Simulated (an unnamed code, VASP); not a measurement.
## H8C7 (amorphous trans-polyacetylene at 250 K) in two plane-wave programs

One calculation is typed for both programs; each brings its own data sets. How far apart do they land? The cell is taken from a series of runs on this material, whose earlier steps may have relaxed, scaled, displaced or heated it; both programs get it as it stands.

Program: the unnamed code. Level of theory: plane waves, with VASP 6.6.1 beside it; PBE with D3(BJ). Results are calculated unless marked as measured.

### 1. Set-up

The cell holds 180 atoms: 84 C and 96 H. Cell: a = 11.950 Å, b = 11.950 Å, c = 11.950 Å, α = 90.0°, β = 90.0°, γ = 90.0°. As first built, before any earlier steps moved the atoms or strained the cell (in the runner's words): 3 trans-polyacetylene chains of 13 units placed at random, at 1.08 g/cm^3; overlaps pushed apart, then 20 ps at 800 K with MMFF94 bonds, angles, torsions, charges and radii (Halgren, J. Comput. Chem. 17, 490 (1996)) in harmonic and 12-6 forms; charges of ions scaled by 0.8. Snapshot after 30 ps at 250 K and fixed volume.

### 2. VASP: single point, PBE with D3(BJ)

A single point takes one fixed geometry, so differences don't come from the geometry; what else differs is listed under the comparison.

Lines of VASP's logs that name or quote its potential files are left out.

INCAR

```
SYSTEM = H8C7
PREC = Accurate
ENCUT = 600
EDIFF = 1E-06
NELM = 120
ISMEAR = -1
SIGMA = 0.05
LREAL = Auto
ALGO = Normal
GGA = PE
IVDW = 12
NBANDS = 342
LORBIT = 11
LWAVE = .FALSE.
LCHARG = .FALSE.
ISIF = 2
LASPH = .TRUE.
GGA_COMPAT = .FALSE.
EFERMI = MIDGAP
```

POSCAR

```
H8C7
1.0
   11.9497000000      0.0000000000      0.0000000000
    0.0000000000     11.9497000000      0.0000000000
    0.0000000000      0.0000000000     11.9497000000
C H
84 96
Direct
    0.0694400000      0.4000600000      0.6861100000
    0.0021400000      0.4442100000      0.5916000000
    0.9526400000      0.3776600000      0.5129400000
    0.8775800000      0.4301200000      0.4299000000
    0.7957100000      0.3797400000      0.3753000000
    0.7225800000      0.4408900000      0.3060000000
    0.6432000000      0.3934100000      0.2434300000
    0.5757100000      0.4622100000      0.1697400000
    0.5227800000      0.4238400000      0.0783000000
    0.4713100000      0.4990400000      0.0008000000
    0.4588600000      0.4691900000      0.8929200000
    0.4035300000      0.5422800000      0.8186400000
    0.3955100000      0.5255000000      0.7102100000
    0.3345700000      0.5770000000      0.6244200000
    0.2533400000      0.6558500000      0.6306100000
    0.1875700000      0.7017200000      0.5356100000
    0.1542000000      0.6378700000      0.4471600000
    0.1071700000      0.6814300000      0.3451900000
    0.1443900000      0.7697200000      0.2878900000
    0.0960500000      0.8117800000      0.1798600000
    0.1255200000      0.9069700000      0.1308100000
    0.0751600000      0.9404000000      0.0299500000
    0.0904600000      0.0417600000      0.9834400000
    0.0597000000      0.0716700000      0.8711100000
    0.0495900000      0.9992500000      0.7889000000
    0.0311800000      0.0356800000      0.6785600000
    0.0197700000      0.9608500000      0.5980000000
    0.0204400000      0.9939200000      0.4774600000
    0.4363100000      0.6721800000      0.3080300000
    0.4208300000      0.7106200000      0.1910800000
[... 144 atom lines left out ...]
    0.7066000000      0.9700800000      0.0687100000
    0.7296400000      0.1309500000      0.1704100000
    0.9441000000      0.0175300000      0.2409900000
    0.8926200000      0.2604700000      0.2177400000
    0.0286800000      0.1933400000      0.2282200000
    0.9528000000      0.2095100000      0.3528800000
```

KPOINTS

```
Automatic mesh
0
Gamma
1 1 1
0 0 0
```

The projector-augmented-wave data sets are C and H (PBE family, release 64).

Command:

```sh
> export OMP_NUM_THREADS=3
> mpirun -np 1 vasp_gam
```

Numbers of over 12 decimals in the logs are rounded to 6 here.

What it wrote:

```text
[banner, memory and clock lines left out]
running    1 mpi-ranks, on    1 nodes
[...]
Offloading initialized ...    1 GPUs detected
[...]
LDA part: xc-table for (Slater+PW92), standard interpolation
 POSCAR, INCAR and KPOINTS ok, starting setup
[...]
entering main loop
       N       E                     dE             d eps       ncg     rms          rms(c)
DAV:   1     0.294010448217E+04    0.29401E+04   -0.23796E+05   692   0.131E+03
DAV:   2    -0.830845617345E+03   -0.37710E+04   -0.35496E+04   866   0.281E+02
DAV:   3    -0.119517278881E+04   -0.36433E+03   -0.35977E+03   856   0.869E+01
DAV:   4    -0.120472613286E+04   -0.95533E+01   -0.95176E+01   856   0.160E+01
[...]
DAV:  15    -0.108890377017E+04    0.11266E-04   -0.44431E-05   792   0.147E-02    0.931E-03
DAV:  16    -0.108890376821E+04    0.19588E-05   -0.10640E-05   784   0.887E-03    0.473E-03
DAV:  17    -0.108890376829E+04   -0.82415E-07   -0.45449E-06   848   0.517E-03
   1 F= -.11011536E+04 E0= -.11011536E+04  d E =-.104223E-04
```

OUTCAR, selected parts (step 2):

```text
  FREE ENERGIE OF THE ION-ELECTRON SYSTEM (eV)
  ---------------------------------------------------
  free  energy   TOTEN  =     -1101.1535604284 eV

  energy  without entropy=    -1101.1535500061  energy(sigma->0) =    -1101.15355522
```

The run ends at a pressure of 5.16 GPa, with forces up to 4.1 eV/Å.

### 3. The unnamed code: single point, PBE with D3(BJ)

The unnamed code runs on its default PAW (the set named soft_2) files.

The same cell, functional, mesh and smearing now go to the unnamed code, which takes its cutoff from its data sets.

input.yaml

```yaml
crystal:
  lattice:
    - [11.9497, 0.0, 0.0]
    - [0.0, 11.9497, 0.0]
    - [0.0, 0.0, 11.9497]
  atoms:
    - { symbol: C, position: [0.06944, 0.40006, 0.68611] }
    - { symbol: C, position: [0.00214, 0.44421, 0.5916] }
    - { symbol: C, position: [0.95264, 0.37766, 0.51294] }
    - { symbol: C, position: [0.87758, 0.43012, 0.4299] }
    - { symbol: C, position: [0.79571, 0.37974, 0.3753] }
    - { symbol: C, position: [0.72258, 0.44089, 0.306] }
    - { symbol: C, position: [0.6432, 0.39341, 0.24343] }
    - { symbol: C, position: [0.57571, 0.46221, 0.16974] }
    - { symbol: C, position: [0.52278, 0.42384, 0.0783] }
    - { symbol: C, position: [0.47131, 0.49904, 0.0008] }
    - { symbol: C, position: [0.45886, 0.46919, 0.89292] }
    - { symbol: C, position: [0.40353, 0.54228, 0.81864] }
    - { symbol: C, position: [0.39551, 0.5255, 0.71021] }
    - { symbol: C, position: [0.33457, 0.577, 0.62442] }
    - { symbol: C, position: [0.25334, 0.65585, 0.63061] }
    - { symbol: C, position: [0.18757, 0.70172, 0.53561] }
    - { symbol: C, position: [0.1542, 0.63787, 0.44716] }
    - { symbol: C, position: [0.10717, 0.68143, 0.34519] }
    - { symbol: C, position: [0.14439, 0.76972, 0.28789] }
    - { symbol: C, position: [0.09605, 0.81178, 0.17986] }
    - { symbol: C, position: [0.12552, 0.90697, 0.13081] }
    - { symbol: C, position: [0.07516, 0.9404, 0.02995] }
    - { symbol: C, position: [0.09046, 0.04176, 0.98344] }
    - { symbol: C, position: [0.0597, 0.07167, 0.87111] }
    - { symbol: C, position: [0.04959, 0.99925, 0.7889] }
    - { symbol: C, position: [0.03118, 0.03568, 0.67856] }
    - { symbol: C, position: [0.01977, 0.96085, 0.598] }
    - { symbol: C, position: [0.02044, 0.99392, 0.47746] }
    - { symbol: H, position: [0.14686, 0.44484, 0.68424] }
    - { symbol: H, position: [0.08571, 0.308, 0.67234] }
[... 144 atom lines left out ...]
    - { symbol: H, position: [0.7066, 0.97008, 0.06871] }
    - { symbol: H, position: [0.72964, 0.13095, 0.17041] }
    - { symbol: H, position: [0.9441, 0.01753, 0.24099] }
    - { symbol: H, position: [0.89262, 0.26047, 0.21774] }
    - { symbol: H, position: [0.02868, 0.19334, 0.22822] }
    - { symbol: H, position: [0.9528, 0.20951, 0.35288] }
kpoints:
  mp_grid: { grid: [1, 1, 1] }
hamiltonian:
  xc: pbe
  dispersion: d3bj
scf:
  occupations: { method: fermi_dirac, width: 0.05 }
output:
  forces: true
  stress: true
  populations: true
  dos:
    method: { smearing: { sigma: 0.08 } }
    de: 0.1
    projected: { site_lists: { C: [C], H: [H] } }
  eigenvalues: true
```

Command:

```sh
> dft run input.yaml --threads 4 --pin off --max-ram 8192MiB --backend cpu --events-out ev --progress --plain --runs-dir out
```

What it wrote:

```text
Engine: dft, x86_64-unknown-linux-gnu
Pseudopotentials: kind: paw
Pseudopotential: C, paw, valence charge 4, recommended cutoff 420 eV (normal), C.paw
Pseudopotential: H, paw, valence charge 1, recommended cutoff 420 eV (normal), H.paw
Functional definition: PBE
  parameter kappa = 0.804
  parameter beta = 0.066725
  exchange = pbe_x(kappa = kappa, mu = beta*pi^2/3)
  correlation = pbe_c(beta = beta)
Crystal: 180 atoms, lattice volume = 1706.361 Å³
Basis set: ecut = 420 eV, 33371 PW (Γ), exchange–correlation on 160×160×160 points (8 copies of the dense FFT grid, shifted against one another)
Bands: 396, of which v1, the nominal top of the filled ones, is band 216 counted from 1 (215 counted from 0)
Symmetry: 1 space group operations
Space group: P1 (ITA 1), of the structure as read, at distance tolerance 1.2e-4 Å
k-points: 1
Non-local potential: C, projectors of the file, l = 0: 2, l = 1: 2, l = 2: 1
Non-local potential: H, projectors of the file, l = 0: 2, l = 1: 1
PAW form: soft (Blöchl's): semilocal exchange-correlation on the pseudo side does not see the compensation charge
PAW one-centre angular grid: C, 110 points (default); XC on 64 Gauss nodes
PAW one-centre angular grid: H, 110 points (default); XC on 64 Gauss nodes
Initial density: superposition of atomic densities (neutral atoms: chi_scale 0, normalization atom), corrected by the library's trained network
Initial wavefunctions: pseudopotential atomic-orbital guess
Functional: x = pbe(κ = 0.804, μ = 0.219515), c = pbe(β = 0.066725)
SCF iter   1: F=—  HF=-22603.966567 eV  |F-HF|=—  |Δ(HF+E_count)|=         —  Δρ=5.12e-3  dr2=4.91e-1  ethr=1.77e-3  ⟨swp⟩=5.0  Hψ=1604  notcnv=0  defer=151
preconditioner: auto → Resta (q_TF=auto, 2.170 Å⁻¹)  ε∞=2.5  [insulator: Δε(μ)=1.329 eV  Ē_g=15.120 eV  σ=0.050 eV  W_gap=1.00  n_scr=304 (ndim 8)  ℏωp=18.7 eV  f_vac=0.127  D(μ)=0.00/eV (n_scr^D=0)  ε∞_Penn≈2.5]
SCF iter   2: F=—  HF=-22603.908838 eV  |F-HF|=—  |Δ(HF+E_count)|=   5.77e-2  Δρ=2.63e-3  dr2=9.93e-2  ethr=1.14e-4  ⟨swp⟩=3.0  Hψ=679  notcnv=0  defer=167
SCF iter   3: F=—  HF=-22603.921808 eV  |F-HF|=—  |Δ(HF+E_count)|=   1.30e-2  Δρ=1.13e-3  dr2=3.31e-2  ethr=2.30e-5  ⟨swp⟩=2.0  Hψ=401  notcnv=0  defer=167
SCF iter   4: F=—  HF=-22603.920819 eV  |F-HF|=—  |Δ(HF+E_count)|=   9.89e-4  Δρ=3.47e-4  dr2=2.57e-3  ethr=7.67e-6  ⟨swp⟩=2.0  Hψ=437  notcnv=0  defer=167
SCF iter   5: F=—  HF=-22603.921702 eV  |F-HF|=—  |Δ(HF+E_count)|=   8.84e-4  Δρ=1.40e-4  dr2=5.21e-4  ethr=5.94e-7  ⟨swp⟩=2.0  Hψ=441  notcnv=0  defer=167
SCF iter   6: F=—  HF=-22603.921867 eV  |F-HF|=—  |Δ(HF+E_count)|=   1.64e-4  Δρ=5.47e-5  dr2=7.48e-5  ethr=1.21e-7  ⟨swp⟩=2.0  Hψ=429  notcnv=0  defer=167
SCF iter   7: F=—  HF=-22603.922137 eV  |F-HF|=—  |Δ(HF+E_count)|=   2.70e-4  Δρ=2.05e-5  dr2=9.14e-6  ethr=1.73e-8  ⟨swp⟩=2.0  Hψ=606  notcnv=0  defer=168
SCF iter   8: F=—  HF=-22603.922143 eV  |F-HF|=—  |Δ(HF+E_count)|=   5.80e-6  Δρ=8.26e-6  dr2=1.61e-6  ethr=2.12e-9  ⟨swp⟩=2.0  Hψ=441  notcnv=0  defer=168
SCF iter   9: F=—  HF=-22603.922143 eV  |F-HF|=—  |Δ(HF+E_count)|=   5.46e-7  Δρ=3.08e-6  dr2=2.33e-7  ethr=3.73e-10  ⟨swp⟩=2.0  Hψ=401  notcnv=0  defer=168
SCF iter  10: F=-22603.922143 eV  HF=-22603.922143 eV  |F-HF|=1.67e-9  |Δ(HF+E_count)|=   1.17e-7  Δρ=1.29e-6  dr2=4.29e-8  ethr=2.31e-11  ⟨swp⟩=17.0  Hψ=2711  notcnv=0
SCF 1 converged in 10 iterations: F = -22603.922143 eV  dr2 = 4.29e-8
  greatest PAW one-centre occupation: 0.698 electrons in one spin orbital (limit 2), on the C atom at site 12 (counted from 0), in its partial waves of l = 0
SCF converged after 10 iterations
Free energy (F): -22603.922143 eV
Harris-Foulkes:  -22603.922143 eV  (|F-HF|=1.67e-9)
Internal energy: -22603.922133 eV  (E = F + TS)
E sigma→0 (E₀):  -22603.922138 eV
Entropy (-TS):   -0.000010 eV (-0.000 meV/atom)
Fermi energy:    1.900446 eV
--- Per-component energies (eV) ---
  E_band       = -2781.642644
  E_kinetic    = 9012.532166
  E_local      = -22653.922277  (includes V_loc(G=0)·N_el)
  E_nonlocal   = 2494.973449
  E_hartree    = 7562.590214
  E_xc         = -4903.752139
  E_vxc        = -6110.658012  (∫ρ·V_xc dr)
  E_paw        = -8408.469754  (= ΣΔE_a)
  E_vpaw       = -649.614232  (= ΣTr[D̂ρ^β])
  E_aug_tail   = -0.132412  (compensation charges beyond the density's cutoff)
  E_ewald      = -5695.489714
  E_disp       = -12.251667  (pairwise vdW)
  E_smearing   = -0.000010  (= −TS)
  E_closure    = -0.000000  (closes the sum)
  Σ components = -22603.922143   (vs F -22603.922143, Δ=0.00e0)
--- Forces (eV/Å), atoms counted from 1 ---
  atom   1  C     -0.77056386    -1.67779682    -0.16822517
  atom   2  C     -0.33643623    -0.65460520    -0.32953803
  atom   3  C     -0.95419784     2.36197167     0.26313032
  atom   4  C      2.55974822    -0.68912341     1.71313804
  atom   5  C     -1.07832335    -1.64202151     0.31646751
[...]
atom 171  H     -0.22132225    -0.48725874    -0.27905520
  atom 172  H      1.50835266     0.45454088     3.05523006
  atom 173  H     -0.67339244     0.11455007    -1.78142075
  atom 174  H     -0.62251217    -0.02031392    -1.25264633
  atom 175  H     -0.09901489    -0.22242665    -0.46056038
  atom 176  H     -0.53599911     1.36989435     0.07195000
  atom 177  H      0.39717262    -1.05582394     0.10501376
  atom 178  H      0.62827447    -0.44953177     0.93309865
  atom 179  H     -0.85720319    -0.15698916     0.18744038
  atom 180  H     -0.33305239     0.04399672    -0.42162148
  max |Σ_I F_I| component: 1.21e-4 eV/Å
--- Stress (GPa, compression-positive) ---
        1.681494       0.155353       0.195807
        0.155353       6.544399       1.280946
        0.195805       1.280946       7.440402
  P = ⅓ Tr σ = 5.2221 GPa (52.221 kbar)
--- Band table (eV) ---
  k-point 0: bands = [... 212 lower, 1.0006, 1.0762, 1.2228, 1.2504, 2.5498, 2.5953, 2.6335, 3.0288, ... 176 higher]
--- Löwdin populations: 180 sites ---
  site symbol       q [e]
     0      C      4.4473
     1      C      4.0953
     2      C      4.1503
     3      C      4.1100
     4      C      4.1099
     5      C      4.1073
     6      C      4.1240
     7      C      4.1230
     8      C      4.1206
     9      C      4.1099
    10      C      4.1018
    11      C      4.0967
    12      C      4.1480
    13      C      4.1473
    14      C      4.1289
    15      C      4.1323
    16      C      4.1432
    17      C      4.1194
    18      C      4.1403
    19      C      4.1145
    20      C      4.1203
    21      C      4.1254
    22      C      4.1362
    23      C      4.1476
[...]
172      H      0.8069
   173      H      0.8392
   174      H      0.8115
   175      H      0.8086
   176      H      0.8129
   177      H      0.8195
   178      H      0.8340
   179      H      0.8122
  spilling = 0.012216 (of n_electrons = 432.000000)
```

It took 8.7 s on 4 threads of AMD EPYC 9R45 (Zen 5), shared host; peak memory 2.1 GiB.

In the SCF lines HF is the Harris–Foulkes energy and dr2 the Hartree energy of the density residual, in eV; the loop may stop once dr2 is under the threshold and the program's other checks hold. Hψ counts applications of the Hamiltonian.

### 4. Comparison

Known differences besides the potentials themselves: the cutoff is 420 eV in the unnamed code and 600 eV in VASP (PREC = Accurate, projectors in real space). Total energies have different zeros and are not compared.

Compared:

| quantity | unnamed code | VASP | difference |
| --- | --- | --- | --- |
| pressure (GPa) | 5.22 | 5.16 | +0.06 |
| gap on the k mesh (eV) | 1.299 | 1.300 | 0.000 |

Forces on 9 of the 180 atoms, those with the largest forces and the largest differences (eV/Å; atoms numbered as in POSCAR):

| atom | unnamed code x, y, z | VASP x, y, z |
| --- | --- | --- |
| C20 | 0.362, -2.785, 2.407 | 0.354, -2.813, 2.420 |
| C35 | -2.225, 2.657, -1.550 | -2.193, 2.629, -1.565 |
| C36 | 2.923, -2.628, 1.198 | 2.895, -2.604, 1.210 |
| C45 | -0.002, 0.387, -3.781 | 0.016, 0.372, -3.802 |
| C63 | -0.611, 2.700, 0.779 | -0.582, 2.699, 0.808 |
| C64 | 0.774, -2.164, 0.051 | 0.740, -2.159, 0.029 |
| C72 | 1.004, -3.527, -0.057 | 0.972, -3.527, -0.077 |
| C77 | 1.222, 2.258, 2.690 | 1.239, 2.262, 2.700 |
| C78 | -0.049, -2.421, -3.204 | -0.033, -2.429, -3.175 |

The forces differ by 13 meV/Å r.m.s., which is 1.3 % of the r.m.s. force of 0.965 eV/Å (both taken over all components). A gap on the mesh is an upper bound, since the band edges may lie between its points.

### 5. What came out

```
r.m.s. force difference (single point, PBE with D3(BJ)) : 1.3 % of the r.m.s. force
```

**Reading.** The r.m.s. force difference is 1.3 % of the r.m.s. force (single point, PBE with D3(BJ)), within the 3 % picked in this series as the mark of a large difference. How closely two codes agree says nothing of how well the functional describes the real material.

[Lines on the potential files, build, host, timing and source positions are cut from VASP's logs without a mark.]

[Logs are printed without paths, hosts, clocks, repeated set-up lines and the standing remarks that a program may print on its own settings, such as how far it seeks lower states.]

[Hosts, paths, dates, database ids (printed as entryN), source tags and the programs' standing remarks are cut or masked in the printed files.]

[VASP runs that did not converge can be left out without a line of their own.]

[The MMFF94 radii named for the starting cell were scaled by 0.96; in molecules described by MMFF94, hydrogen bound to N, O or S took a small fixed 12-6 site in their place.]
